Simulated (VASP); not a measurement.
# ZrS2 with r2SCAN: from relaxation to properties, part 4 of 5

Aim: relax ZrS2 with r2SCAN, compute its properties on that cell and hold them against experiment. The start is a computed cell from the Materials Project.

VASP 6.6.1; r2SCAN; plane waves and PAW (Zr_sv, S).

So far, gap on the k-mesh (eV): step 2 (relaxing cell and atoms (r2SCAN)) 1.45; step 5 (total and projected DOS (r2SCAN)) 1.39.

## 7. Volume scan with r2SCAN

An equation of state needs energies on both sides of the minimum, all on one mesh and cutoff.

File INCAR:

```
SYSTEM = ZrS2
PREC = Accurate
ENCUT = 400
EDIFF = 1E-06
NELM = 100
ISMEAR = 0
SIGMA = 0.05
LREAL = .FALSE.
ALGO = Normal
METAGGA = R2SCAN
LASPH = .TRUE.
NBANDS = 18
LORBIT = 11
LWAVE = .FALSE.
LCHARG = .FALSE.
KPAR = 2
ISIF = 2
```

File POSCAR:

```
ZrS2
1.0
    3.6177034061      0.0000000000      0.0000000000
   -1.8088517030      3.1330230530      0.0000000000
    0.0000000000      0.0000000000      5.9367954298
Zr S
1 2
Direct
    0.0000000000      0.0000000000      0.0000000000
    0.6666666700      0.3333333300      0.7632653342
    0.3333333300      0.6666666700      0.2367346658
```

File KPOINTS:

```
Automatic mesh
0
Gamma
6 6 3
0 0 0
```

Potentials, in the order of the species: Zr_sv and S (PBE family, release 64).

On the command line:

```sh
mpirun -np 2 vasp_std
```

What it wrote:

```text
[... set-up lines as in an earlier step ...]
 entering main loop
       N       E                     dE             d eps       ncg     rms          rms(c)
DAV:   1     0.117674053307E+03    0.11767E+03   -0.10781E+04   612   0.103E+03
DAV:   2    -0.449955841279E+02   -0.16267E+03   -0.15987E+03   788   0.272E+02
DAV:   3    -0.539958790760E+02   -0.90003E+01   -0.89481E+01  1082   0.564E+01
DAV:   4    -0.541314493132E+02   -0.13557E+00   -0.13534E+00   852   0.684E+00
DAV:   5    -0.541363728820E+02   -0.49236E-02   -0.49215E-02   956   0.924E-01    0.197E+01
DAV:   6    -0.440697894137E+02    0.10067E+02   -0.68516E+00   828   0.191E+01    0.878E+00
DAV:   7    -0.440343158374E+02    0.35474E-01   -0.82332E-01   800   0.604E+00    0.407E+00
DAV:   8    -0.440681184029E+02   -0.33803E-01   -0.13741E-01   852   0.215E+00    0.877E-01
DAV:   9    -0.440698608815E+02   -0.17425E-02   -0.15870E-02   734   0.818E-01    0.515E-01
DAV:  10    -0.440703129737E+02   -0.45209E-03   -0.19368E-03   868   0.302E-01    0.235E-01
DAV:  11    -0.440703911155E+02   -0.78142E-04   -0.34524E-04   750   0.131E-01    0.655E-02
DAV:  12    -0.440704258751E+02   -0.34760E-04   -0.33537E-05   806   0.489E-02    0.196E-02
DAV:  13    -0.440704264337E+02   -0.55859E-06   -0.32636E-06   710   0.111E-02
   1 F= -.44070426E+02 E0= -.44070426E+02  d E =-.118558E-26
```

Run time: 39 s. Hardware: 2 MPI ranks of AMD EPYC 7R43, shared host; peak memory 0.25 GiB; 75 s of CPU time.

From OUTCAR (step 7):

```text
   ENCUT  =  400.0 eV  29.40 Ry    5.42 a.u.   5.90  5.90  9.68*2*pi/ulx,y,z

   NELECT =      24.0000    total number of electrons

 E-fermi :   4.8066

 k-point     1 :       0.0000    0.0000    0.0000
  band No.  band energies     occupation
    ...
      8       1.3737      2.00000
      9       1.3737      2.00000
     10       4.3891      2.00000
     11       4.3891      2.00000
     12       4.3900      2.00000
     13       6.3963      0.00000
     14       6.3963      0.00000
     15       7.3826      0.00000
     16      10.1229      0.00000
     17      10.1229      0.00000
    ...

  Total        2.9240396      2.9240396      2.3924983      0.0000000      0.0000000     -0.0000000
  in kB       69.6217932     69.6217932     56.9657190      0.0000000      0.0000000     -0.0000000
  external PRESSURE =      65.4031018 kB  Pullay stress =       0.0000000 kB

 POSITION                                       TOTAL-FORCE (eV/Angst)
 -----------------------------------------------------------------------------------
      0.00000      0.00000      0.00000        -0.000000      0.000000      0.000000
      1.80885      1.04434      4.53135         0.000000     -0.000000     -0.798228
     -0.00000      2.08868      1.40545        -0.000000      0.000000      0.798228
 -----------------------------------------------------------------------------------
    total drift:                                0.000000      0.000000     -0.000000

  FREE ENERGIE OF THE ION-ELECTRON SYSTEM (eV)
  ---------------------------------------------------
  free  energy   TOTEN  =       -44.0704264337 eV

  energy  without entropy=      -44.0704264337  energy(sigma->0) =      -44.07042643

[... 4 parts as in an earlier step ...]

[... 12 further parts left out ...]
```

The scan keeps the cell's shape and the fractional positions fixed.

This step gave:

| Item | Value |
| --- | --- |
| electronic steps | 13 |
| irreducible k points | 17 |
| free energy (TOTEN) | -44.07 eV |
| Fermi energy | 4.807 eV |
| pressure | 6.540 GPa |
| valence top at k | 0.1667, 0, 0 |
| conduction bottom at k | 0.5, 0, 0.3333 |
| gap on the k-mesh | 1.415 eV |
| least direct gap on the k-mesh | 2.006 eV |

Force by atom:

```csv
atom,x (eV/Å),y (eV/Å),z (eV/Å),size
Zr1,0.000,0.000,0.000,0.000
S2,0.000,0.000,-0.798,0.798
S3,0.000,0.000,0.798,0.798
```

The pressure here is 6.54 GPa.

## 8. Volume scan with r2SCAN (run 2)

INCAR is that of step 7.

File POSCAR:

```
ZrS2
1.0
    3.6431810301      0.0000000000      0.0000000000
   -1.8215905150      3.1550873226      0.0000000000
    0.0000000000      0.0000000000      5.9786052258
Zr S
1 2
Direct
    0.0000000000      0.0000000000      0.0000000000
    0.6666666700      0.3333333300      0.7632653342
    0.3333333300      0.6666666700      0.2367346658
```

KPOINTS is that of step 7.

On the command line:

```sh
mpirun -np 2 vasp_std
```

What it wrote:

```text
[... set-up lines as in an earlier step ...]
 entering main loop
       N       E                     dE             d eps       ncg     rms          rms(c)
DAV:   1     0.124252104281E+03    0.12425E+03   -0.10637E+04   612   0.103E+03
DAV:   2    -0.448842560815E+02   -0.16914E+03   -0.16503E+03   792   0.275E+02
DAV:   3    -0.540464799798E+02   -0.91622E+01   -0.91187E+01  1066   0.576E+01
DAV:   4    -0.542264951344E+02   -0.18002E+00   -0.17964E+00   876   0.764E+00
DAV:   5    -0.542311933949E+02   -0.46983E-02   -0.46967E-02   954   0.995E-01    0.188E+01
DAV:   6    -0.441108469494E+02    0.10120E+02   -0.69248E+00   846   0.192E+01    0.851E+00
DAV:   7    -0.440811075961E+02    0.29739E-01   -0.81770E-01   778   0.601E+00    0.401E+00
DAV:   8    -0.441161524412E+02   -0.35045E-01   -0.13982E-01   876   0.216E+00    0.887E-01
DAV:   9    -0.441181568821E+02   -0.20044E-02   -0.17326E-02   778   0.852E-01    0.514E-01
DAV:  10    -0.441186663198E+02   -0.50944E-03   -0.18377E-03   892   0.298E-01    0.245E-01
DAV:  11    -0.441187570733E+02   -0.90753E-04   -0.42103E-04   754   0.144E-01    0.668E-02
DAV:  12    -0.441187914588E+02   -0.34385E-04   -0.43882E-05   702   0.523E-02    0.239E-02
DAV:  13    -0.441187934610E+02   -0.20022E-05   -0.38954E-06   798   0.135E-02    0.809E-03
DAV:  14    -0.441187919858E+02    0.14752E-05   -0.60014E-07   412   0.667E-03    0.149E-03
DAV:  15    -0.441187921942E+02   -0.20838E-06   -0.58256E-08   372   0.185E-03
   1 F= -.44118792E+02 E0= -.44118792E+02  d E =-.356832E-18
```

Elapsed: 44 s, on 2 MPI ranks; peak memory 0.25 GiB.

Parts of OUTCAR (step 8):

```text
   ENCUT  =  400.0 eV  29.40 Ry    5.42 a.u.   5.94  5.94  9.75*2*pi/ulx,y,z

   NELECT =      24.0000    total number of electrons

 E-fermi :   4.5169

 k-point     1 :       0.0000    0.0000    0.0000
  band No.  band energies     occupation
    ...
      8       1.2317      2.00000
      9       1.2317      2.00000
     10       4.1650      2.00000
     11       4.1650      2.00000
     12       4.1822      2.00000
     13       6.1770      0.00000
     14       6.1770      0.00000
     15       7.1362      0.00000
     16       9.8121      0.00000
     17       9.8121      0.00000
    ...

  Total        1.8810102      1.8810102      1.5553294      0.0000000      0.0000000      0.0000000
  in kB       43.8540523     43.8540523     36.2610991      0.0000000      0.0000000      0.0000000
  external PRESSURE =      41.3230679 kB  Pullay stress =       0.0000000 kB

 POSITION                                       TOTAL-FORCE (eV/Angst)
 -----------------------------------------------------------------------------------
      0.00000      0.00000      0.00000        -0.000000      0.000000      0.000000
      1.82159      1.05170      4.56326        -0.000000     -0.000000     -0.513641
     -0.00000      2.10339      1.41534         0.000000      0.000000      0.513641
 -----------------------------------------------------------------------------------
    total drift:                                0.000000      0.000000     -0.000000

  FREE ENERGIE OF THE ION-ELECTRON SYSTEM (eV)
  ---------------------------------------------------
  free  energy   TOTEN  =       -44.1187921942 eV

  energy  without entropy=      -44.1187921942  energy(sigma->0) =      -44.11879219

[... 4 parts as in an earlier step ...]

[... 12 further parts left out ...]
```

This step gave:

- electronic steps: 15
- free energy (TOTEN): -44.12 eV
- Fermi energy: 4.517 eV
- pressure: 4.132 GPa
- gap on the k-mesh: 1.428 eV
- least direct gap on the k-mesh: 1.995 eV

Force by atom:

```csv
atom,x (eV/Å),y (eV/Å),z (eV/Å),size
Zr1,0.000,0.000,0.000,0.000
S2,0.000,0.000,-0.514,0.514
S3,0.000,0.000,0.514,0.514
```

The pressure falls from 6.54 to 4.13 GPa.

The run ends at a pressure of 4.13 GPa, with forces up to 0.51 eV/Å.

## 9. Volume scan with r2SCAN (run 3)

INCAR is that of step 8.

File POSCAR:

```
ZrS2
1.0
    3.6683072105      0.0000000000      0.0000000000
   -1.8341536052      3.1768472331      0.0000000000
    0.0000000000      0.0000000000      6.0198382890
Zr S
1 2
Direct
    0.0000000000      0.0000000000      0.0000000000
    0.6666666700      0.3333333300      0.7632653342
    0.3333333300      0.6666666700      0.2367346658
```

KPOINTS is that of step 8.

On the command line:

```sh
mpirun -np 2 vasp_std
```

What it wrote:

```text
[... set-up lines as in an earlier step ...]
 entering main loop
       N       E                     dE             d eps       ncg     rms          rms(c)
DAV:   1     0.115705740479E+03    0.11571E+03   -0.10708E+04   612   0.104E+03
DAV:   2    -0.459362114950E+02   -0.16164E+03   -0.15830E+03   850   0.266E+02
DAV:   3    -0.541479615739E+02   -0.82118E+01   -0.81791E+01  1036   0.545E+01
DAV:   4    -0.543029919029E+02   -0.15503E+00   -0.15472E+00   868   0.709E+00
[...]
DAV:  13    -0.441466511646E+02   -0.40778E-05   -0.61457E-06   794   0.172E-02    0.854E-03
DAV:  14    -0.441466492719E+02    0.18927E-05   -0.95154E-07   484   0.801E-03    0.227E-03
DAV:  15    -0.441466493421E+02   -0.70157E-07   -0.89771E-08   374   0.235E-03
   1 F= -.44146649E+02 E0= -.44146649E+02  d E =-.176056E-28
```

Wall time 43 s (2 MPI ranks); peak memory 0.25 GiB; 83 s of CPU time.

OUTCAR, selected parts (step 9):

```text
  Total        0.9004252      0.9004252      0.7650695      0.0000000      0.0000000     -0.0000000
  in kB       20.5641797     20.5641797     17.4728856      0.0000000      0.0000000     -0.0000000
  external PRESSURE =      19.5337483 kB  Pullay stress =       0.0000000 kB

 POSITION                                       TOTAL-FORCE (eV/Angst)
 -----------------------------------------------------------------------------------
      0.00000      0.00000      0.00000        -0.000000      0.000000      0.000000
      1.83415      1.05895      4.59473         0.000000     -0.000000     -0.248813
     -0.00000      2.11790      1.42510        -0.000000      0.000000      0.248813
 -----------------------------------------------------------------------------------
    total drift:                                0.000000      0.000000     -0.000000

  FREE ENERGIE OF THE ION-ELECTRON SYSTEM (eV)
  ---------------------------------------------------
  free  energy   TOTEN  =       -44.1466493421 eV

  energy  without entropy=      -44.1466493421  energy(sigma->0) =      -44.14664934

[... 1 part as in an earlier step ...]

[... 2 further parts left out ...]
[key lines of the parts left out:]
E-fermi :   4.3946
```

The pressure falls from 4.13 to 1.95 GPa.

The run ends at a pressure of 1.95 GPa, with forces up to 0.25 eV/Å.

## 10. Volume scan with r2SCAN (run 4)

INCAR is that of step 9.

File POSCAR:

```
ZrS2
1.0
    3.6930938219      0.0000000000      0.0000000000
   -1.8465469109      3.1983130683      0.0000000000
    0.0000000000      0.0000000000      6.0605141059
Zr S
1 2
Direct
    0.0000000000      0.0000000000      0.0000000000
    0.6666666700      0.3333333300      0.7632653342
    0.3333333300      0.6666666700      0.2367346658
```

KPOINTS is that of step 9.

On the command line:

```sh
mpirun -np 2 vasp_std
```

What it wrote:

```text
[... set-up lines as in an earlier step ...]
 entering main loop
       N       E                     dE             d eps       ncg     rms          rms(c)
DAV:   1     0.117987782298E+03    0.11799E+03   -0.10658E+04   612   0.103E+03
DAV:   2    -0.455405397353E+02   -0.16353E+03   -0.16054E+03   826   0.266E+02
DAV:   3    -0.541936680490E+02   -0.86531E+01   -0.86121E+01  1006   0.561E+01
DAV:   4    -0.543629783813E+02   -0.16931E+00   -0.16879E+00   882   0.738E+00
DAV:   5    -0.543682116688E+02   -0.52333E-02   -0.52296E-02   968   0.989E-01    0.173E+01
DAV:   6    -0.441333122219E+02    0.10235E+02   -0.71299E+00   836   0.193E+01    0.803E+00
[... 2 cycles as in an earlier step ...]
DAV:   9    -0.441551019699E+02   -0.20732E-02   -0.21923E-02   784   0.946E-01    0.519E-01
[... 1 cycle as in an earlier step ...]
DAV:  11    -0.441559038275E+02   -0.10673E-03   -0.63979E-04   728   0.178E-01    0.787E-02
[... 1 cycle as in an earlier step ...]
DAV:  13    -0.441559461326E+02   -0.30739E-05   -0.81137E-06   814   0.202E-02    0.102E-02
DAV:  14    -0.441559463057E+02   -0.17308E-06   -0.10588E-06   532   0.822E-03
   1 F= -.44155946E+02 E0= -.44155946E+02  d E =-.420635E-19
```

Elapsed: 41 s, on 2 MPI ranks; peak memory 0.25 GiB; 78 s of CPU time.

OUTCAR, selected parts (step 10):

```text
  Total       -0.0229520     -0.0229520      0.0203399     -0.0000000      0.0000000     -0.0000000
  in kB       -0.5137011     -0.5137011      0.4552371     -0.0000000      0.0000000     -0.0000000
  external PRESSURE =      -0.1907217 kB  Pullay stress =       0.0000000 kB

 POSITION                                       TOTAL-FORCE (eV/Angst)
 -----------------------------------------------------------------------------------
      0.00000      0.00000      0.00000        -0.000000      0.000000      0.000000
      1.84655      1.06610      4.62578        -0.000000      0.000000     -0.002108
     -0.00000      2.13221      1.43473         0.000000      0.000000      0.002108
 -----------------------------------------------------------------------------------
    total drift:                                0.000000      0.000000     -0.000000

[... 4 parts as in an earlier step ...]

[... 1 further part left out ...]
[key lines of the parts left out:]
E-fermi :   4.1164
```

The pressure falls from 1.95 to -0.02 GPa.

The run ends at a pressure of -0.02 GPa, with forces up to 0.0021 eV/Å.

## 11. Volume scan with r2SCAN (run 5)

INCAR is that of step 10.

File POSCAR:

```
ZrS2
1.0
    3.7175521097      0.0000000000      0.0000000000
   -1.8587760548      3.2194945668      0.0000000000
    0.0000000000      0.0000000000      6.1006511306
Zr S
1 2
Direct
    0.0000000000      0.0000000000      0.0000000000
    0.6666666700      0.3333333300      0.7632653342
    0.3333333300      0.6666666700      0.2367346658
```

KPOINTS is that of step 10.

On the command line:

```sh
mpirun -np 2 vasp_std
```

What it wrote:

```text
[... set-up lines as in an earlier step ...]
 entering main loop
       N       E                     dE             d eps       ncg     rms          rms(c)
DAV:   1     0.115090837306E+03    0.11509E+03   -0.10550E+04   612   0.102E+03
DAV:   2    -0.455245732460E+02   -0.16062E+03   -0.15730E+03   814   0.263E+02
DAV:   3    -0.542557184165E+02   -0.87311E+01   -0.86938E+01  1080   0.559E+01
DAV:   4    -0.544089489541E+02   -0.15323E+00   -0.15285E+00   864   0.708E+00
[...]
DAV:  12    -0.441484346701E+02   -0.49210E-04   -0.10553E-04   668   0.759E-02    0.325E-02
DAV:  13    -0.441484375597E+02   -0.28896E-05   -0.10908E-05   872   0.218E-02    0.111E-02
DAV:  14    -0.441484380018E+02   -0.44214E-06   -0.16970E-06   558   0.957E-03
   1 F= -.44148438E+02 E0= -.44148438E+02  d E =-.224292E-29
```

Elapsed: 39 s, on 2 MPI ranks; peak memory 0.25 GiB.

From OUTCAR (step 11):

```text
  Total       -0.8906336     -0.8906336     -0.6811752     -0.0000000      0.0000000      0.0000000
  in kB      -19.5428865    -19.5428865    -14.9468088     -0.0000000      0.0000000      0.0000000
  external PRESSURE =     -18.0108606 kB  Pullay stress =       0.0000000 kB

 POSITION                                       TOTAL-FORCE (eV/Angst)
 -----------------------------------------------------------------------------------
      0.00000      0.00000      0.00000        -0.000000      0.000000     -0.000000
      1.85878      1.07316      4.65642        -0.000000      0.000000      0.227249
     -0.00000      2.14633      1.44424         0.000000     -0.000000     -0.227249
 -----------------------------------------------------------------------------------
    total drift:                                0.000000      0.000000     -0.000000

  FREE ENERGIE OF THE ION-ELECTRON SYSTEM (eV)
  ---------------------------------------------------
  free  energy   TOTEN  =       -44.1484380018 eV

  energy  without entropy=      -44.1484380018  energy(sigma->0) =      -44.14843800

[... 1 part as in an earlier step ...]

[... 2 further parts left out ...]
[key lines of the parts left out:]
E-fermi :   4.0078
```

The pressure falls from -0.02 to -1.80 GPa.

The run ends at a pressure of -1.80 GPa, with forces up to 0.23 eV/Å.

## 12. Volume scan with r2SCAN (run 6)

INCAR is that of step 11.

File POSCAR:

```
ZrS2
1.0
    3.7416927348      0.0000000000      0.0000000000
   -1.8708463674      3.2404009615      0.0000000000
    0.0000000000      0.0000000000      6.1402668584
Zr S
1 2
Direct
    0.0000000000      0.0000000000      0.0000000000
    0.6666666700      0.3333333300      0.7632653342
    0.3333333300      0.6666666700      0.2367346658
```

KPOINTS is that of step 11.

On the command line:

```sh
mpirun -np 2 vasp_std
```

What it wrote:

```text
[... set-up lines as in an earlier step ...]
 entering main loop
       N       E                     dE             d eps       ncg     rms          rms(c)
DAV:   1     0.115014379523E+03    0.11501E+03   -0.10657E+04   620   0.102E+03
DAV:   2    -0.458761427121E+02   -0.16089E+03   -0.15792E+03   824   0.261E+02
DAV:   3    -0.542060692512E+02   -0.83299E+01   -0.82935E+01  1024   0.544E+01
DAV:   4    -0.544398519412E+02   -0.23378E+00   -0.23313E+00   914   0.799E+00
[...]
DAV:  12    -0.441257801522E+02   -0.45245E-04   -0.11630E-04   670   0.772E-02    0.341E-02
DAV:  13    -0.441257845620E+02   -0.44098E-05   -0.15289E-05   898   0.260E-02    0.155E-02
DAV:  14    -0.441257851022E+02   -0.54017E-06   -0.22716E-06   568   0.104E-02
   1 F= -.44125785E+02 E0= -.44125785E+02  d E =-.320605E-19
```

It took 40 s on 2 MPI ranks; peak memory 0.26 GiB; 79 s of CPU time.

Parts of OUTCAR (step 12):

```text
  Total       -1.7078236     -1.7078236     -1.3419049      0.0000000      0.0000000      0.0000000
  in kB      -36.7535645    -36.7535645    -28.8787380      0.0000000      0.0000000      0.0000000
  external PRESSURE =     -34.1286224 kB  Pullay stress =       0.0000000 kB

 POSITION                                       TOTAL-FORCE (eV/Angst)
 -----------------------------------------------------------------------------------
      0.00000      0.00000      0.00000        -0.000000      0.000000      0.000000
      1.87085      1.08013      4.68665         0.000000      0.000000      0.440874
     -0.00000      2.16027      1.45361        -0.000000      0.000000     -0.440874
 -----------------------------------------------------------------------------------
    total drift:                                0.000000      0.000000     -0.000000

  FREE ENERGIE OF THE ION-ELECTRON SYSTEM (eV)
  ---------------------------------------------------
  free  energy   TOTEN  =       -44.1257851022 eV

  energy  without entropy=      -44.1257851022  energy(sigma->0) =      -44.12578510

[... 1 part as in an earlier step ...]

[... 2 further parts left out ...]
[key lines of the parts left out:]
E-fermi :   3.7392
```

The pressure falls from -1.80 to -3.41 GPa.

The run ends at a pressure of -3.41 GPa, with forces up to 0.44 eV/Å.

(Continued in part 5 of 5.)

[Lines on the potential files, build, host, timing and source positions are cut from VASP's logs without a mark.]

[Logs are printed without paths, hosts, clocks, repeated set-up lines and the standing remarks that a program may print on its own settings, such as how far it seeks lower states.]

[Hosts, paths, dates, database ids (printed as entryN), source tags and the programs' standing remarks are cut or masked in the printed files.]

[A measured line is paired with the nearest computed mode of its activity, which favours agreement.]

[In band tables of VASP the shares of atoms and orbitals are scaled to a sum of 1 inside the atoms' spheres.]
